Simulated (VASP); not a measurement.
# CdSe (Cadmoselite): structure and properties in VASP, part 3 of 7

Aim: relax CdSe (Cadmoselite) with PBE + D3(BJ), compute its properties on that cell and hold them against experiment. The start is a cell from a database of measured crystal structures.

VASP 6.6.1, plane waves and PAW; the level of theory is named at each step.

So far, gap on the k-mesh (eV): step 2 (full relaxation (PBE + D3(BJ))) 0.631; step 3 (second relaxation) 0.629; step 4 (single point with fields (PBE + D3(BJ))) 0.629. The relaxed cell has a = 4.320, c = 7.059 Å (conventional setting).

## Step 5: Band structure (PBE + D3(BJ))

Level of this step: PBE with D3(BJ); plane waves and PAW (Cd, Se) (VASP).

The mesh alone shows little of the dispersion and can miss band extrema, so KPOINTS_OPT adds a path through the symmetry points after the self-consistent cycle.

Input file INCAR:

```
SYSTEM = CdSe
PREC = Accurate
ENCUT = 400
EDIFF = 1E-06
NELM = 100
ISMEAR = 0
SIGMA = 0.05
LREAL = .FALSE.
ALGO = Normal
GGA = PE
IVDW = 12
NBANDS = 32
LORBIT = 11
LWAVE = .FALSE.
LCHARG = .FALSE.
KPAR = 4
```

Input file POSCAR:

```
CdSe
1.0
    4.3200884141      0.0000000000      0.0000000000
   -2.1600442071      3.7413063133      0.0000000000
    0.0000000000      0.0000000000      7.0588829386
Cd Se
2 2
Direct
    0.3333333333      0.6666666667      0.0007183513
    0.6666666667      0.3333333333      0.5007183513
    0.3333333333      0.6666666667      0.3760716487
    0.6666666667      0.3333333333      0.8760716487
```

Input file KPOINTS:

```
Automatic mesh
0
Gamma
6 6 3
0 0 0
```

Input file KPOINTS_OPT:

```
Line mode
16
Line-mode
Reciprocal
  0.00000000   0.00000000   0.00000000 GAMMA
  0.50000000   0.00000000   0.00000000 M

  0.50000000   0.00000000   0.00000000 M
  0.33333333   0.33333333   0.00000000 K

  0.33333333   0.33333333   0.00000000 K
  0.00000000   0.00000000   0.00000000 GAMMA

  0.00000000   0.00000000   0.00000000 GAMMA
  0.00000000   0.00000000   0.50000000 A

  0.00000000   0.00000000   0.50000000 A
  0.50000000   0.00000000   0.50000000 L

  0.50000000   0.00000000   0.50000000 L
  0.33333333   0.33333333   0.50000000 H

  0.33333333   0.33333333   0.50000000 H
  0.00000000   0.00000000   0.50000000 A

  0.50000000   0.00000000   0.50000000 L
  0.50000000   0.00000000   0.00000000 M

  0.33333333   0.33333333   0.00000000 K
  0.33333333   0.33333333   0.50000000 H
```

Potentials, in the order of the species: Cd and Se (PBE family, release 64).

On the command line:

```bash
mpirun -np 4 vasp_std
```

Log:

```text
[... set-up lines as in an earlier step ...]
 entering main loop
       N       E                     dE             d eps       ncg     rms          rms(c)
DAV:   1     0.210169072417E+03    0.21017E+03   -0.14466E+04   896   0.821E+02
DAV:   2    -0.174591686842E+01   -0.21191E+03   -0.20328E+03  1016   0.245E+02
DAV:   3    -0.116489081003E+02   -0.99030E+01   -0.98569E+01  1096   0.538E+01
DAV:   4    -0.117026080936E+02   -0.53700E-01   -0.53695E-01   928   0.398E+00
DAV:   5    -0.117029403148E+02   -0.33222E-03   -0.33222E-03  1112   0.280E-01    0.861E+00
DAV:   6    -0.109787212767E+02    0.72422E+00   -0.91940E-01  1080   0.874E+00    0.686E+00
DAV:   7    -0.109421775906E+02    0.36544E-01   -0.44544E-01  1048   0.296E+00    0.253E+00
DAV:   8    -0.109415315436E+02    0.64605E-03   -0.41444E-02  1016   0.172E+00    0.399E-01
DAV:   9    -0.109418274162E+02   -0.29587E-03   -0.48780E-03  1024   0.674E-01    0.874E-02
DAV:  10    -0.109419468033E+02   -0.11939E-03   -0.56730E-04  1064   0.226E-01    0.621E-02
DAV:  11    -0.109420538092E+02   -0.10701E-03   -0.18030E-04   992   0.621E-02    0.250E-02
DAV:  12    -0.109420562336E+02   -0.24245E-05   -0.49121E-06  1080   0.170E-02    0.782E-03
DAV:  13    -0.109420580706E+02   -0.18370E-05   -0.46413E-06   888   0.118E-02    0.249E-03
DAV:  14    -0.109420581831E+02   -0.11243E-06   -0.11545E-07   792   0.163E-03
   1 F= -.12196721E+02 E0= -.12196721E+02  d E =-.357022E-12
 Start KPOINTS_OPT (optional k-point list driver)
k-point batch [1-14\144]
       N       E                     dE             ncg
DAV:   1     0.393935099398E+03   -0.43375E+04      912
DAV:   2    -0.253803540255E+04   -0.29320E+04     1024
DAV:   3    -0.267266616786E+04   -0.13463E+03     1088
DAV:   4    -0.267345599643E+04   -0.78983E+00      920
DAV:   5    -0.267346119037E+04   -0.51939E-02     1104
DAV:   6    -0.267346126011E+04   -0.69734E-04      960
DAV:   7    -0.267346126141E+04   -0.13027E-05      992
DAV:   8    -0.267346126146E+04   -0.49772E-07      632
[...]
k-point batch [141-144\144]
       N       E                     dE             ncg
DAV:   1     0.996900747088E+04   -0.39894E+04      264
DAV:   2     0.916491937265E+04   -0.80409E+03      288
DAV:   3     0.912947875464E+04   -0.35441E+02      320
DAV:   4     0.912929004130E+04   -0.18871E+00      280
DAV:   5     0.912928888652E+04   -0.11548E-02      320
DAV:   6     0.912928887216E+04   -0.14354E-04      296
DAV:   7     0.912928887192E+04   -0.24218E-06      288
```

Wall time 51 s (4 MPI ranks of AMD EPYC 7R43, shared host); peak memory 0.81 GiB; 3.3 min of CPU time.

From OUTCAR (step 5):

```text
   k-points           NKPTS =     14   k-points in BZ     NKDIM =     14   number of bands    NBANDS=     32

   NELECT =      36.0000    total number of electrons

 E-fermi :   1.0718

 k-point     1 :       0.0000    0.0000    0.0000
  band No.  band energies     occupation
    ...
     14       0.0978      2.00000
     15       0.0978      2.00000
     16       0.7889      2.00000
     17       0.8421      2.00000
     18       0.8421      2.00000
     19       1.4713      0.00000
     20       3.0367      0.00000
     21       6.7003      0.00000
     22       6.7003      0.00000
     23       6.9657      0.00000
    ...

 Edisp (eV)   -1.25466

  Total      -0.00058    -0.00058     0.00185     0.00000     0.00000     0.00000
  in kB      -0.00814    -0.00814     0.02600     0.00000     0.00000     0.00000
  external pressure =        0.00 kB  Pullay stress =        0.00 kB

 POSITION                                       TOTAL-FORCE (eV/Angst)
 -----------------------------------------------------------------------------------
     -0.00000      2.49420      0.00507         0.000000      0.000000      0.002731
      2.16004      1.24710      3.53451        -0.000000      0.000000      0.002731
     -0.00000      2.49420      2.65465         0.000000     -0.000000     -0.002731
      2.16004      1.24710      6.18409        -0.000000      0.000000     -0.002731
 -----------------------------------------------------------------------------------
    total drift:                               -0.000000      0.000000     -0.000870

  FREE ENERGIE OF THE ION-ELECTRON SYSTEM (eV)
  ---------------------------------------------------
  free  energy   TOTEN  =       -12.1967211749 eV

  energy  without entropy=      -12.1967211749  energy(sigma->0) =      -12.19672117

[... 9 parts as in an earlier step ...]

[... 7 further parts left out ...]
```

Spin-orbit coupling is off here; it would split degenerate levels, and it lifts a valence top of Se p states by about 0.1 eV.

This step gave:

- bands: 32
- Fermi energy: 1.072 eV
- pressure: 3.24e-4 GPa
- least gap on mesh and path: 0.6291 eV
- least direct gap on mesh and path: 0.6292 eV

The electronic bands at the labelled points (eV, zero at the valence-band top; v1 is the highest filled band, c1 the lowest empty one):

| point | v4 | v3 | v2 | v1 | c1 | c2 | c3 | c4 |
| --- | --- | --- | --- | --- | --- | --- | --- | --- |
| Γ | -0.74 | -0.05 | 0.00 | 0.00 | 0.63 | 2.19 | 5.86 | 5.86 |
| 0.53 of the way | -2.23 | -1.38 | -0.57 | -0.42 | 2.65 | 3.48 | 5.14 | 5.84 |
| M | -2.61 | -1.81 | -1.31 | -0.74 | 3.18 | 3.33 | 4.76 | 6.08 |
| 0.47 of the way | -2.62 | -2.12 | -1.42 | -1.19 | 3.81 | 4.14 | 4.57 | 6.07 |
| K | -2.98 | -1.84 | -1.84 | -1.65 | 4.24 | 4.72 | 4.72 | 7.00 |
| 0.53 of the way | -2.36 | -1.54 | -0.60 | -0.56 | 2.83 | 3.95 | 5.08 | 5.52 |
| Γ | -0.74 | -0.05 | 0.00 | 0.00 | 0.63 | 2.19 | 5.86 | 5.86 |
| 0.47 of the way | -0.66 | -0.66 | -0.10 | -0.10 | 1.61 | 2.27 | 5.74 | 5.94 |
| A | -0.39 | -0.39 | -0.39 | -0.39 | 2.35 | 2.35 | 5.83 | 5.83 |
| 0.53 of the way | -1.37 | -1.37 | -0.93 | -0.93 | 3.32 | 3.32 | 4.99 | 4.99 |
| L | -1.34 | -1.34 | -1.32 | -1.32 | 2.92 | 2.92 | 4.84 | 4.84 |
| 0.47 of the way | -1.90 | -1.90 | -1.17 | -1.17 | 3.38 | 3.38 | 5.22 | 5.22 |
| H | -2.38 | -2.38 | -1.11 | -1.11 | 3.72 | 3.72 | 5.80 | 5.80 |
| 0.53 of the way | -1.33 | -1.33 | -1.12 | -1.12 | 3.64 | 3.64 | 4.95 | 4.95 |
| A | -0.39 | -0.39 | -0.39 | -0.39 | 2.35 | 2.35 | 5.83 | 5.83 |
| jump to L | -1.34 | -1.34 | -1.32 | -1.32 | 2.92 | 2.92 | 4.84 | 4.84 |
| 0.47 of the way | -2.09 | -1.65 | -1.11 | -0.94 | 2.75 | 3.35 | 5.12 | 5.16 |
| M | -2.61 | -1.81 | -1.31 | -0.74 | 3.18 | 3.33 | 4.76 | 6.08 |
| jump to K | -2.98 | -1.84 | -1.84 | -1.65 | 4.24 | 4.72 | 4.72 | 7.00 |
| 0.53 of the way | -2.80 | -1.91 | -1.44 | -1.44 | 4.19 | 4.19 | 4.76 | 6.38 |
| H | -2.38 | -2.38 | -1.11 | -1.11 | 3.72 | 3.72 | 5.80 | 5.80 |

Of the projections kept (Cd, Se), the largest for each band there; the rest of the weight can lie on other orbitals:

| point | v4 | v3 | v2 | v1 | c1 | c2 | c3 | c4 |
| --- | --- | --- | --- | --- | --- | --- | --- | --- |
| Γ | Se 0.80 | Se 0.82 | Se 0.82 | Se 0.82 | Cd 0.59 | Cd 0.67 | Cd 0.76 | Cd 0.76 |
| M | Se 0.74 | Se 0.80 | Se 0.77 | Se 0.80 | Cd 0.53 | Cd 0.68 | Se 0.57 | Se 0.62 |
| K | Se 0.78 | Se 0.76 | Se 0.76 | Se 0.76 | Cd 0.64 | Se 0.57 | Se 0.57 | Se 0.78 |
| Γ | Se 0.80 | Se 0.82 | Se 0.82 | Se 0.82 | Cd 0.59 | Cd 0.67 | Cd 0.76 | Cd 0.76 |
| A | Se 0.81 | Se 0.81 | Se 0.81 | Se 0.81 | Cd 0.53 | Cd 0.53 | Se 0.58 | Se 0.58 |
| L | Se 0.78 | Se 0.78 | Se 0.80 | Se 0.80 | Cd 0.64 | Cd 0.64 | Cd 0.62 | Cd 0.62 |

The path finds the gap of the mesh within 0.02 eV, so the mesh comes close to both band edges.

## Step 6: Density of states (PBE + D3(BJ))

A density of states needs more k-points than a total energy; ISMEAR = -5 takes tetrahedra, and LORBIT projects the states on the PAW spheres. The mesh is finer than in the run before.

INCAR: that of step 5 with these lines changed.

```diff
@@ -5,3 +5,3 @@
 NELM = 100
-ISMEAR = 0
+ISMEAR = -5
 SIGMA = 0.05
@@ -16 +16,2 @@
 KPAR = 4
+NEDOS = 2001
```

POSCAR is that of step 5.

Input file KPOINTS:

```
Automatic mesh
0
Gamma
9 9 5
0 0 0
```

On the command line:

```bash
mpirun -np 4 vasp_std
```

Log:

```text
[... set-up lines as in an earlier step ...]
 entering main loop
       N       E                     dE             d eps       ncg     rms          rms(c)
DAV:   1     0.205603699909E+03    0.20560E+03   -0.14367E+04  2344   0.819E+02
DAV:   2    -0.184083919572E+01   -0.20744E+03   -0.19949E+03  2616   0.242E+02
DAV:   3    -0.116503256103E+02   -0.98095E+01   -0.97617E+01  2800   0.535E+01
DAV:   4    -0.117059654166E+02   -0.55640E-01   -0.55634E-01  2448   0.398E+00
DAV:   5    -0.117063101049E+02   -0.34469E-03   -0.34469E-03  2856   0.283E-01    0.861E+00
DAV:   6    -0.109849646535E+02    0.72135E+00   -0.91290E-01  2872   0.874E+00    0.686E+00
DAV:   7    -0.109488117579E+02    0.36153E-01   -0.43937E-01  2728   0.295E+00    0.252E+00
DAV:   8    -0.109481577712E+02    0.65399E-03   -0.40871E-02  2640   0.171E+00    0.400E-01
DAV:   9    -0.109484509223E+02   -0.29315E-03   -0.48196E-03  2632   0.670E-01    0.851E-02
DAV:  10    -0.109485625660E+02   -0.11164E-03   -0.54308E-04  2760   0.222E-01    0.607E-02
DAV:  11    -0.109486716521E+02   -0.10909E-03   -0.17946E-04  2488   0.616E-02    0.248E-02
DAV:  12    -0.109486740041E+02   -0.23520E-05   -0.45448E-06  2848   0.165E-02    0.781E-03
DAV:  13    -0.109486758588E+02   -0.18548E-05   -0.44718E-06  2248   0.111E-02    0.257E-03
DAV:  14    -0.109486759606E+02   -0.10179E-06   -0.96076E-08  2008   0.152E-03
   1 F= -.12203339E+02 E0= -.12203339E+02  d E =0.000000E+00
```

It took 21 s on 4 MPI ranks; peak memory 0.84 GiB.

From OUTCAR (step 6):

```text
   k-points           NKPTS =     36   k-points in BZ     NKDIM =     36   number of bands    NBANDS=     32

   NELECT =      36.0000    total number of electrons

 E-fermi :   0.8403

 k-point     1 :       0.0000    0.0000    0.0000
  band No.  band energies     occupation
    ...
     14       0.0952      2.00000
     15       0.0952      2.00000
     16       0.7859      2.00000
     17       0.8393      2.00000
     18       0.8393      2.00000
     19       1.4699      0.00000
     20       3.0357      0.00000
     21       6.6997      0.00000
     22       6.6997      0.00000
     23       6.9648      0.00000
    ...

 Edisp (eV)   -1.25466

  Total      -0.00998    -0.00998     0.00402     0.00000     0.00000     0.00000
  in kB      -0.14016    -0.14016     0.05638     0.00000     0.00000     0.00000
  external pressure =       -0.07 kB  Pullay stress =        0.00 kB

 POSITION                                       TOTAL-FORCE (eV/Angst)
 -----------------------------------------------------------------------------------
     -0.00000      2.49420      0.00507         0.000000     -0.000000      0.001673
      2.16004      1.24710      3.53451        -0.000000      0.000000      0.001673
     -0.00000      2.49420      2.65465         0.000000      0.000000     -0.001673
      2.16004      1.24710      6.18409         0.000000     -0.000000     -0.001673
 -----------------------------------------------------------------------------------
    total drift:                               -0.000000      0.000000     -0.000865

  FREE ENERGIE OF THE ION-ELECTRON SYSTEM (eV)
  ---------------------------------------------------
  free  energy   TOTEN  =       -12.2033389525 eV

  energy  without entropy=      -12.2033389525  energy(sigma->0) =      -12.20333895

[... 7 parts as in an earlier step ...]

[... 9 further parts left out ...]
```

This step gave:

| Item | Value |
| --- | --- |
| irreducible k-points | 36 |
| Fermi energy | 0.8403 eV |
| pressure | -0.007465 GPa |
| gap on the k-mesh | 0.6306 eV |
| least direct gap on the k-mesh | 0.6306 eV |

The density of states has structure finer than the step of the table below, so its rows give means over 1 eV, whole bins alone (the curve runs from -12.0 to 6.44 eV). Peaks (eV: height): total -7.7: 46.4, -7.5: 59.5, -4.0: 7.77, 5.1: 7.15; Se p -7.8: 1.11, -4.0: 2.10, -1.9: 1.61, -1.1: 3.30; Cd s -4.0: 1.65, 3.5: 0.720, 5.1: 0.496; Cd p -1.1: 0.436, 3.5: 0.184, 5.1: 0.688, 6.4: 1.07; Cd d -7.7: 42.1, -7.5: 56.2.

States under -12.0 eV and over 6.4 eV are left out. Density of states against energy, zero at the valence-band top; means over each step; values in states/eV/cell:

| energy (eV) | total | Se p | Cd s | Cd p | Cd d |
| --- | --- | --- | --- | --- | --- |
| -9 | 0 | 0 | 0 | 0 | 0 |
| -8 | 15.0 | 0.208 | 0.0125 | 0.00661 | 13.8 |
| -7 | 4.95 | 0.0173 | 0.0144 | 0.00534 | 4.51 |
| -6 | 0 | 0 | 0 | 0 | 0 |
| -5 | 0 | 0 | 0 | 0 | 0 |
| -4 | 2.64 | 0.710 | 0.532 | 0.0329 | 0.0820 |
| -3 | 1.28 | 0.376 | 0.158 | 0.0432 | 0.0690 |
| -2 | 3.06 | 1.17 | 0.0789 | 0.200 | 0.137 |
| -1 | 4.44 | 2.02 | 0.0261 | 0.261 | 0.267 |
| 0 | 0.536 | 0.273 | 4.4e-4 | 0.0204 | 0.0444 |
| 1 | 0.0146 | 0.00227 | 0.00315 | 1.5e-4 | 1.2e-4 |
| 2 | 0.210 | 0.0405 | 0.0405 | 0.00580 | 0.00232 |
| 3 | 1.94 | 0.263 | 0.383 | 0.0965 | 0.0223 |
| 4 | 1.78 | 0.271 | 0.361 | 0.0826 | 0.0314 |
| 5 | 2.99 | 0.371 | 0.208 | 0.276 | 0.0914 |

The gap on this mesh is 0.63 eV. In the top eV of the valence band the largest shares in the PAW spheres are Se p 48 %, Cd d 7 % and Cd p 5 %. The rest lies in smaller channels or between the spheres.

(Part 3 of 7 ends here.)

[Lines on the potential files, build, host, timing and source positions are cut from VASP's logs without a mark.]

[Logs are printed without paths, hosts, clocks, repeated set-up lines and the standing remarks that a program may print on its own settings, such as how far it seeks lower states.]

[Hosts, paths, dates, database ids (printed as entryN), source tags and the programs' standing remarks are cut or masked in the printed files.]

[A measured line is paired with the nearest computed mode of its activity, which favours agreement.]

[In band tables of VASP the shares of atoms and orbitals are scaled to a sum of 1 inside the atoms' spheres.]
